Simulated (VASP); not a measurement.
## NiO2: band edges, masses and strain

Aim: the gap of NiO2, the masses at its band edges and their response to strain. The start is a computed cell from the Materials Project.

Program: VASP 6.6.1. Level of theory: LDA, no spin polarisation; plane waves and PAW (Ni, O), in the first sound run; inputs show where later runs differ. Results are calculated unless marked as measured.

Most raw output is cut from this account.

### 1. Starting point

Symmetry: R-3m, No. 166, trigonal system. The conventional cell has a = 2.804 Å, b = 2.804 Å, c = 20.923 Å, α = 90.00°, β = 90.00°, γ = 120.00°. Nearest to Ni lie 6 O at 1.88 Å. Nearest to O lie 3 Ni at 1.88 Å. Farther neighbours and most contacts between anions are not listed.

### 2. Relaxation of the atoms

The cell is kept as given; the atoms are relaxed first, so that no residual force shifts the band edges.

File INCAR:

```
SYSTEM = NiO2
PREC = Accurate
ENCUT = 520
EDIFF = 1E-06
NELM = 100
ISMEAR = 0
SIGMA = 0.02
LREAL = .FALSE.
ALGO = Normal
GGA = CA
NBANDS = 17
LASPH = .TRUE.
LORBIT = 11
LWAVE = .FALSE.
LCHARG = .FALSE.
KPAR = 4
IBRION = 2
NSW = 40
ISIF = 2
EDIFFG = -0.005
```

File POSCAR:

```
NiO2
1.0
    1.4021288560      0.8095194720      6.9742950000
   -1.4021288560      0.8095194720      6.9742950000
    0.0000000000     -1.6190389440      6.9742950000
Ni O
1 2
Direct
    0.0000000000      0.0000000000      0.0000000000
    0.6212110000      0.6212110000      0.6212110000
    0.3787890000      0.3787890000      0.3787890000
```

File KPOINTS:

```
Automatic mesh
0
Gamma
12 12 12
0 0 0
```

PAW data sets: Ni and O (LDA family, release 64).

Command:

```console
> mpirun -np 4 vasp_std
```

Run time: 4.2 min. Hardware: 4 MPI ranks of AMD EPYC 9R45, shared host; peak memory 1.5 GiB; 15 min of CPU time.

This run has no spin polarisation, although Ni can carry a moment. The gap is read on the k-mesh alone, so it is an upper bound where the band edges lie off the mesh. The run keeps the 12 symmetry operations of its start, so it cannot find a distortion of lower symmetry.

Step by step:

| step | energy less that of the first step (eV) | largest force (eV/Å) |
| --- | --- | --- |
| 1 | 0.0000 | 0.9030 |
| 2 | -0.0443 | 0.1034 |
| 3 | -0.0448 | 0.0007 |

The atoms that moved most (Å):

| atom | dx | dy | dz | length |
| --- | --- | --- | --- | --- |
| O2 | 0.000 | 0.000 | 0.049 | 0.049 |
| O3 | 0.000 | 0.000 | -0.049 | 0.049 |

Final coordinates:

```xyz
3
Lattice="1.4021 0.8095 6.9743 -1.4021 0.8095 6.9743 0.0000 -1.6190 6.9743" Properties=species:S:1:pos:R:3 pbc="T T T"
Ni    0.0000    0.0000    0.0000
O     0.0000    0.0000   13.0465
O     0.0000    0.0000    7.8764
```

Numbers from this step:

```yaml
electronic_steps: 31
electrons: 22
bands: 17
irreducible_k_points: 189
symmetry_operations: 12
free_energy_toten: -20.07 eV
fermi_energy: -1.073 eV
pressure: -2.805 GPa
metallic: no
valence_top_at_k: 0.5, 0.5, 0.4167
conduction_bottom_at_k: 0.4167, 0.4167, 0.1667
least_direct_gap_at_k: 0.4167, 0.4167, 0.1667
gap_on_the_k_mesh: 1.152 eV
least_direct_gap_on_the_k_mesh: 1.446 eV
```

The relaxation ends 15 meV an atom lower, with a largest force of 6.6e-4 eV/Å.

### 3. Bands on a dense mesh

A dense even mesh and a path are solved together, since either alone can miss a band edge.

Edit INCAR of step 2 so:

```diff
@@ -10,3 +10,3 @@
 GGA = CA
-NBANDS = 17
+NBANDS = 24
 LASPH = .TRUE.
@@ -16,5 +16,2 @@
 KPAR = 4
-IBRION = 2
-NSW = 40
 ISIF = 2
-EDIFFG = -0.005
```

File POSCAR:

```
NiO2
1.0
    1.4021288560      0.8095194720      6.9742950000
   -1.4021288560      0.8095194720      6.9742950000
    0.0000000000     -1.6190389440      6.9742950000
Ni O
1 2
Direct
    0.0000000000      0.0000000000      0.0000000000
    0.6235508795      0.6235508795      0.6235508795
    0.3764491205      0.3764491205      0.3764491205
```

File KPOINTS:

```
Automatic mesh
0
Gamma
16 16 16
0 0 0
```

File KPOINTS_OPT:

```
Line mode
24
Line-mode
Reciprocal
  0.00000000   0.00000000   0.00000000 GAMMA
  0.50000000   0.00000000   0.00000000 L

  0.50000000   0.00000000   0.00000000 L
  0.50000000   0.17564845  -0.17564845 B1

  0.82435155   0.50000000   0.17564845 B
  0.50000000   0.50000000   0.50000000 Z

  0.50000000   0.50000000   0.50000000 Z
  0.00000000   0.00000000   0.00000000 GAMMA

  0.00000000   0.00000000   0.00000000 GAMMA
  0.33782423   0.00000000  -0.33782423 X

  0.66217577   0.33782423   0.00000000 Q
  0.50000000   0.50000000   0.00000000 F

  0.50000000   0.50000000   0.00000000 F
  0.66217577   0.66217577   0.17564845 P1

  0.66217577   0.66217577   0.17564845 P1
  0.50000000   0.50000000   0.50000000 Z

  0.50000000   0.00000000   0.00000000 L
  0.82435155   0.33782423   0.33782423 P
```

Command:

```console
> mpirun -np 4 vasp_std
```

Elapsed: 8.2 min, on 4 MPI ranks; peak memory 3.2 GiB; 29 min of CPU time.

This step gave:

- electronic steps: 16
- bands: 24
- irreducible k points: 417
- Fermi energy: -1.096 eV
- pressure: -2.738 GPa
- least gap on mesh and path: 1.137 eV
- least direct gap on mesh and path: 1.436 eV
- valence top at k: 0.5353, 0.5353, 0.4295
- conduction bottom at k: 0.5917, 0.5917, 0.3167
- least direct gap at k: 0.5776, 0.5776, 0.3449

Electronic bands along the path, in eV, zero at the valence-band top; v1 is the highest filled band, c1 the lowest empty one:

```
          point     v4     v3     v2     v1    c1    c2     c3
              Γ  -1.36  -1.11  -1.11  -0.06  2.36  2.36   6.93
0.52 of the way  -1.45  -0.86  -0.64  -0.34  1.15  2.12   8.79
              L  -1.77  -1.70  -1.63  -0.99  1.61  2.25  12.08
0.48 of the way  -2.27  -1.70  -1.16  -0.63  1.58  1.81  12.93
             B1  -2.75  -1.81  -0.75  -0.67  1.53  1.53  13.76
      jump to B  -2.75  -1.81  -0.75  -0.67  1.53  1.53  13.76
0.48 of the way  -1.44  -1.14  -0.50  -0.30  1.31  1.75   9.41
              Z  -1.41  -1.11  -1.11  -0.04  2.36  2.36   7.64
0.48 of the way  -1.38  -1.11  -1.11  -0.05  2.36  2.36   7.21
              Γ  -1.36  -1.11  -1.11  -0.06  2.36  2.36   6.93
0.52 of the way  -1.45  -1.20  -0.57  -0.28  1.34  1.72   9.45
              X  -2.76  -1.81  -0.73  -0.69  1.53  1.53  13.86
      jump to Q  -2.76  -1.81  -0.73  -0.69  1.53  1.53  13.86
0.48 of the way  -2.27  -1.70  -1.15  -0.63  1.58  1.81  12.79
              F  -1.77  -1.70  -1.63  -0.99  1.60  2.25  12.21
0.52 of the way  -1.77  -1.71  -1.62  -0.99  1.60  2.25  12.13
             P1  -1.76  -1.73  -1.60  -0.98  1.60  2.25  11.98
0.52 of the way  -1.42  -0.80  -0.61  -0.24  1.20  2.12   8.76
              Z  -1.41  -1.11  -1.11  -0.04  2.36  2.36   7.64
      jump to L  -1.77  -1.70  -1.63  -0.99  1.61  2.25  12.08
0.48 of the way  -1.77  -1.71  -1.62  -0.99  1.61  2.25  12.01
              P  -1.76  -1.73  -1.60  -0.98  1.60  2.25  11.98
```

Of the projections kept (Ni, O), the largest for each band there; the rest of the weight can lie on other orbitals:

```csv
point,v4,v3,v2,v1,c1,c2,c3
Γ,O 1.00,O 0.92,O 0.92,Ni 0.75,Ni 0.52,Ni 0.52,O 0.65
L,Ni 1.00,O 0.93,Ni 0.97,Ni 0.84,Ni 0.52,Ni 0.50,Ni 0.64
B1,O 0.81,Ni 0.99,Ni 0.74,Ni 0.74,Ni 0.55,Ni 0.54,O 0.69
B,O 0.81,Ni 0.99,Ni 0.74,Ni 0.74,Ni 0.55,Ni 0.54,O 0.69
Z,O 1.00,O 0.92,O 0.92,Ni 0.74,Ni 0.52,Ni 0.52,O 0.94
Γ,O 1.00,O 0.92,O 0.92,Ni 0.75,Ni 0.52,Ni 0.52,O 0.65
```

At this level the gap is 1.14 eV. At -2.7 GPa the cell is away from the equilibrium volume of this level: left free, it would shrink.

### 4. Effective masses

Masses follow from the curvature at each edge; two step lengths test the parabola and the numerical noise.

File INCAR:

```
SYSTEM = NiO2
PREC = Accurate
ENCUT = 520
EDIFF = 1E-08
NELM = 100
ISMEAR = 0
SIGMA = 0.02
LREAL = .FALSE.
ALGO = Normal
GGA = CA
NBANDS = 17
LASPH = .TRUE.
LORBIT = 11
LWAVE = .FALSE.
LCHARG = .FALSE.
KPAR = 4
```

POSCAR is that of step 3.

File KPOINTS:

```
Automatic mesh
0
Gamma
12 12 12
0 0 0
```

File KPOINTS_OPT:

```
points round the band edges
26
Reciprocal
  0.5352556000   0.5352556000   0.4294887900 1
  0.5916645700   0.5916645700   0.3166708600 1
  0.5334703541   0.5370408459   0.4294887900 1
  0.5370408459   0.5334703541   0.4294887900 1
  0.5342248878   0.5342248878   0.4315502144 1
  0.5362863122   0.5362863122   0.4274273656 1
  0.5263756518   0.5263756518   0.4206088418 1
  0.5441355482   0.5441355482   0.4383687382 1
  0.5285609279   0.5419502721   0.4294887900 1
  0.5419502721   0.5285609279   0.4294887900 1
  0.5313904292   0.5313904292   0.4372191315 1
  0.5391207708   0.5391207708   0.4217584485 1
  0.5019557943   0.5019557943   0.3961889843 1
  0.5685554057   0.5685554057   0.4627885957 1
  0.5898793241   0.5934498159   0.3166708600 1
  0.5934498159   0.5898793241   0.3166708600 1
  0.5906338578   0.5906338578   0.3187322844 1
  0.5926952822   0.5926952822   0.3146094356 1
  0.5827846218   0.5827846218   0.3077909118 1
  0.6005445182   0.6005445182   0.3255508082 1
  0.5849698979   0.5983592421   0.3166708600 1
  0.5983592421   0.5849698979   0.3166708600 1
  0.5877993992   0.5877993992   0.3244012015 1
  0.5955297408   0.5955297408   0.3089405185 1
  0.5583647643   0.5583647643   0.2833710543 1
  0.6249643757   0.6249643757   0.3499706657 1
```

Command:

```console
> mpirun -np 4 vasp_std
```

The job ended after 2.8 min (4 MPI ranks; peak memory 1.7 GiB).

This step gave:

| Property | Result |
| --- | --- |
| electronic steps | 19 |
| bands | 17 |
| irreducible k points | 189 |
| Fermi energy | -1.072 eV |
| pressure | -2.855 GPa |
| least direct gap at k | 0.4167, 0.4167, 0.1667 |

Central differences; holes have negative curvature. Effective masses along the Cartesian axes:

| edge | band from the gap | direction | step (Å⁻¹) | mass (electron masses) |
| --- | --- | --- | --- | --- |
| VBM | -1 | x | 0.008 | -304.8 |
| VBM | -1 | y | 0.008 | -2.399 |
| VBM | -1 | z | 0.008 | -20.32 |
| VBM | -1 | x | 0.03 | -227.5 |
| VBM | -1 | y | 0.03 | -2.402 |
| VBM | -1 | z | 0.03 | -20.04 |
| CBM | 1 | x | 0.008 | 2.087 |
| CBM | 1 | y | 0.008 | 0.689 |
| CBM | 1 | z | 0.008 | 39.33 |
| CBM | 1 | x | 0.03 | 2.113 |
| CBM | 1 | y | 0.03 | 0.6935 |
| CBM | 1 | z | 0.03 | 51.63 |

The run ends at a pressure of -2.85 GPa, with forces up to 9.9e-4 eV/Å.

### 5. Bands with spin-orbit coupling

This step: LDA, spin-orbit coupling, no spin polarisation; plane waves and PAW (Ni, O) (VASP 6.6.1).

Spin-orbit coupling can split and shift the band edges, more so for heavy elements, so the bands are solved again with spinors.

File INCAR:

```
SYSTEM = NiO2
PREC = Accurate
ENCUT = 520
EDIFF = 1E-06
NELM = 100
ISMEAR = 0
SIGMA = 0.02
LREAL = .FALSE.
ALGO = Normal
GGA = CA
LNONCOLLINEAR = .TRUE.
MAGMOM = 0 0 0 0 0 0 0 0 0
NBANDS = 34
GGA_COMPAT = .FALSE.
LASPH = .TRUE.
LSORBIT = .TRUE.
LMAXMIX = 4
LORBIT = 11
LWAVE = .FALSE.
LCHARG = .FALSE.
KPAR = 4
ISIF = 2
```

POSCAR is that of step 4.

KPOINTS is that of step 4.

File KPOINTS_OPT:

```
Line mode
16
Line-mode
Reciprocal
  0.00000000   0.00000000   0.00000000 GAMMA
  0.50000000   0.00000000   0.00000000 L

  0.50000000   0.00000000   0.00000000 L
  0.50000000   0.17564845  -0.17564845 B1

  0.82435155   0.50000000   0.17564845 B
  0.50000000   0.50000000   0.50000000 Z

  0.50000000   0.50000000   0.50000000 Z
  0.00000000   0.00000000   0.00000000 GAMMA

  0.00000000   0.00000000   0.00000000 GAMMA
  0.33782423   0.00000000  -0.33782423 X

  0.66217577   0.33782423   0.00000000 Q
  0.50000000   0.50000000   0.00000000 F

  0.50000000   0.50000000   0.00000000 F
  0.66217577   0.66217577   0.17564845 P1

  0.66217577   0.66217577   0.17564845 P1
  0.50000000   0.50000000   0.50000000 Z

  0.50000000   0.00000000   0.00000000 L
  0.82435155   0.33782423   0.33782423 P
```

Command:

```console
> mpirun -np 4 vasp_ncl
```

Wall time 14 min (4 MPI ranks); peak memory 5 GiB.

This step gave:

```yaml
electronic_steps: 17
bands: 34
free_energy_toten: -20.08 eV
fermi_energy: -1.071 eV
pressure: -2.781 GPa
least_gap_on_mesh_and_path: 1.142 eV
least_direct_gap_on_mesh_and_path: 1.433 eV
valence_top_at_k: 0.5649, 0.5, 0.4351
conduction_bottom_at_k: 0.5865, 0.5865, 0.3270
least_direct_gap_at_k: 0.5757, 0.5757, 0.3486
```

The spin moment in the PAW sphere vanishes on all atoms.

On-site spin-orbit energy by atom:

| atom | on-site spin-orbit energy (eV) |
| --- | --- |
| Ni1 | -0.0240 |
| O2 | 0.0001 |
| O3 | 0.0001 |

Electronic bands along the path, in eV, zero at the valence-band top; v1 is the highest filled band, c1 the lowest empty one:

| point | v4 | v3 | v2 | v1 | c1 | c2 | c3 | c4 |
| --- | --- | --- | --- | --- | --- | --- | --- | --- |
| Γ | -1.08 | -1.08 | -0.06 | -0.06 | 2.33 | 2.33 | 2.38 | 2.38 |
| 0.53 of the way | -0.66 | -0.66 | -0.35 | -0.35 | 1.15 | 1.15 | 2.12 | 2.12 |
| L | -1.63 | -1.63 | -0.98 | -0.98 | 1.61 | 1.61 | 2.25 | 2.25 |
| 0.47 of the way | -1.17 | -1.17 | -0.64 | -0.64 | 1.58 | 1.58 | 1.83 | 1.83 |
| B1 | -0.76 | -0.76 | -0.66 | -0.66 | 1.53 | 1.53 | 1.54 | 1.54 |
| jump to B | -0.76 | -0.76 | -0.66 | -0.66 | 1.53 | 1.53 | 1.54 | 1.54 |
| 0.47 of the way | -0.54 | -0.54 | -0.29 | -0.29 | 1.32 | 1.32 | 1.74 | 1.74 |
| Z | -1.08 | -1.08 | -0.04 | -0.04 | 2.33 | 2.33 | 2.38 | 2.38 |
| 0.47 of the way | -1.08 | -1.08 | -0.05 | -0.05 | 2.33 | 2.33 | 2.38 | 2.38 |
| Γ | -1.08 | -1.08 | -0.06 | -0.06 | 2.33 | 2.33 | 2.38 | 2.38 |
| 0.47 of the way | -0.42 | -0.42 | -0.31 | -0.31 | 1.31 | 1.31 | 1.79 | 1.79 |
| X | -0.74 | -0.74 | -0.68 | -0.68 | 1.53 | 1.53 | 1.53 | 1.53 |
| jump to Q | -0.74 | -0.74 | -0.68 | -0.68 | 1.53 | 1.53 | 1.53 | 1.53 |
| 0.53 of the way | -1.21 | -1.21 | -0.66 | -0.66 | 1.58 | 1.58 | 1.88 | 1.88 |
| F | -1.63 | -1.63 | -0.98 | -0.98 | 1.60 | 1.60 | 2.25 | 2.25 |
| 0.47 of the way | -1.62 | -1.62 | -0.98 | -0.98 | 1.60 | 1.60 | 2.25 | 2.25 |
| P1 | -1.60 | -1.60 | -0.98 | -0.98 | 1.60 | 1.60 | 2.25 | 2.25 |
| 0.53 of the way | -0.62 | -0.62 | -0.22 | -0.22 | 1.22 | 1.22 | 2.12 | 2.12 |
| Z | -1.08 | -1.08 | -0.04 | -0.04 | 2.33 | 2.33 | 2.38 | 2.38 |
| jump to L | -1.63 | -1.63 | -0.98 | -0.98 | 1.61 | 1.61 | 2.25 | 2.25 |
| 0.53 of the way | -1.62 | -1.62 | -0.98 | -0.98 | 1.61 | 1.61 | 2.25 | 2.25 |
| P | -1.60 | -1.60 | -0.98 | -0.98 | 1.60 | 1.60 | 2.25 | 2.25 |

Of the projections kept (Ni, O), the largest for each band there; the rest of the weight can lie on other orbitals:

```csv
point,v4,v3,v2,v1,c1,c2,c3,c4
Γ,O 0.92,O 0.92,Ni 0.75,Ni 0.75,Ni 0.51,Ni 0.51,Ni 0.52,Ni 0.52
L,Ni 0.97,Ni 0.97,Ni 0.84,Ni 0.84,Ni 0.52,Ni 0.52,Ni 0.50,Ni 0.50
B1,Ni 0.74,Ni 0.74,Ni 0.75,Ni 0.75,Ni 0.54,Ni 0.54,Ni 0.54,Ni 0.54
B,Ni 0.74,Ni 0.74,Ni 0.75,Ni 0.75,Ni 0.54,Ni 0.54,Ni 0.54,Ni 0.54
Z,O 0.92,O 0.92,Ni 0.74,Ni 0.74,Ni 0.51,Ni 0.51,Ni 0.52,Ni 0.52
Γ,O 0.92,O 0.92,Ni 0.75,Ni 0.75,Ni 0.51,Ni 0.51,Ni 0.52,Ni 0.52
```

### 6. Effective masses with spin-orbit coupling

The masses are taken again with the coupling, at the edges of the step before.

Edit INCAR of step 5 so:

```diff
@@ -3,3 +3,3 @@
 ENCUT = 520
-EDIFF = 1E-06
+EDIFF = 1E-08
 NELM = 100
@@ -21,2 +21 @@
 KPAR = 4
-ISIF = 2
```

POSCAR is that of step 5.

KPOINTS is that of step 5.

File KPOINTS_OPT:

```
points round the band edges
26
Reciprocal
  0.5648703100   0.5000000000   0.4351296900 1
  0.5864937400   0.5864937400   0.3270125100 1
  0.5630850641   0.5017852459   0.4351296900 1
  0.5666555559   0.4982147541   0.4351296900 1
  0.5638395978   0.4989692878   0.4371911144 1
  0.5659010222   0.5010307122   0.4330682656 1
  0.5559903618   0.4911200518   0.4262497418 1
  0.5737502582   0.5088799482   0.4440096382 1
  0.5581756379   0.5066946721   0.4351296900 1
  0.5715649821   0.4933053279   0.4351296900 1
  0.5610051392   0.4961348292   0.4428600315 1
  0.5687354808   0.5038651708   0.4273993485 1
  0.5315705043   0.4667001943   0.4018298843 1
  0.5981701157   0.5332998057   0.4684294957 1
  0.5847084941   0.5882789859   0.3270125100 1
  0.5882789859   0.5847084941   0.3270125100 1
  0.5854630278   0.5854630278   0.3290739344 1
  0.5875244522   0.5875244522   0.3249510856 1
  0.5776137918   0.5776137918   0.3181325618 1
  0.5953736882   0.5953736882   0.3358924582 1
  0.5797990679   0.5931884121   0.3270125100 1
  0.5931884121   0.5797990679   0.3270125100 1
  0.5826285692   0.5826285692   0.3347428515 1
  0.5903589108   0.5903589108   0.3192821685 1
  0.5531939343   0.5531939343   0.2937127043 1
  0.6197935457   0.6197935457   0.3603123157 1
```

Command:

```console
> mpirun -np 4 vasp_ncl
```

Wall time 11 min (4 MPI ranks); peak memory 5.1 GiB; 45 min of CPU time.

This step gave:

```yaml
electronic_steps: 21
fermi_energy: -1.073 eV
pressure: -2.815 GPa
least_direct_gap_at_k: 0.4167, 0.4167, 0.1667
```

The spin moment in the PAW sphere vanishes on all atoms.

On-site spin-orbit energy by atom:

```
atom  on-site spin-orbit energy (eV)
 Ni1                         -0.0241
  O2                          0.0001
  O3                          0.0001
```

Central differences; holes have negative curvature. Effective masses along the Cartesian axes:

```
edge  band from the gap  direction  step (Å⁻¹)  mass (electron masses)
 VBM                 -1          x       0.008                  -7.702
 VBM                 -2          x       0.008                  -7.702
 VBM                 -1          y       0.008                  -2.933
 VBM                 -2          y       0.008                  -2.933
 VBM                 -1          z       0.008                  -19.06
 VBM                 -2          z       0.008                  -19.06
 VBM                 -1          x        0.03                  -7.893
 VBM                 -2          x        0.03                  -7.893
 VBM                 -1          y        0.03                   -2.97
 VBM                 -2          y        0.03                   -2.97
 VBM                 -1          z        0.03                  -19.98
 VBM                 -2          z        0.03                  -19.98
 CBM                  1          x       0.008                   2.086
 CBM                  2          x       0.008                   2.086
 CBM                  1          y       0.008                  0.6041
 CBM                  2          y       0.008                  0.6041
 CBM                  1          z       0.008                   57.92
 CBM                  2          z       0.008                   58.06
 CBM                  1          x        0.03                   2.088
 CBM                  2          x        0.03                   2.088
 CBM                  1          y        0.03                  0.6063
 CBM                  2          y        0.03                  0.6063
 CBM                  1          z        0.03                    60.4
 CBM                  2          z        0.03                   60.41
```

### 7. Dielectric tensor, Born charges and zone-centre modes

This step: LDA, no spin polarisation; plane waves and PAW (Ni, O) (VASP 6.6.1).

Perturbation theory gives the screening, the Born charges and the zone-centre modes; it wants a tight threshold.

File INCAR:

```
SYSTEM = NiO2
PREC = Accurate
ENCUT = 520
EDIFF = 1E-08
NELM = 100
ISMEAR = 0
SIGMA = 0.02
LREAL = .FALSE.
ALGO = Normal
GGA = CA
NBANDS = 17
LASPH = .TRUE.
LORBIT = 11
LWAVE = .FALSE.
LCHARG = .FALSE.
KPAR = 4
IBRION = 8
LEPSILON = .TRUE.
```

POSCAR is that of step 6.

File KPOINTS:

```
Automatic mesh
0
Gamma
16 16 16
0 0 0
```

Command:

```console
> mpirun -np 4 vasp_std
```

Run time: 41 min. Hardware: 4 MPI ranks.

The run was cut off at its time limit.

More ranks or a longer limit would be the way on.

[end of part 1 of 3]

[Lines on the potential files, build, host, timing and source positions are cut from VASP's logs without a mark.]

[Logs are printed without paths, hosts, clocks, repeated set-up lines and the standing remarks that a program may print on its own settings, such as how far it seeks lower states.]

[Hosts, paths, dates, database ids (printed as entryN), source tags and the programs' standing remarks are cut or masked in the printed files.]

[In band tables of VASP the shares of atoms and orbitals are scaled to a sum of 1 inside the atoms' spheres.]
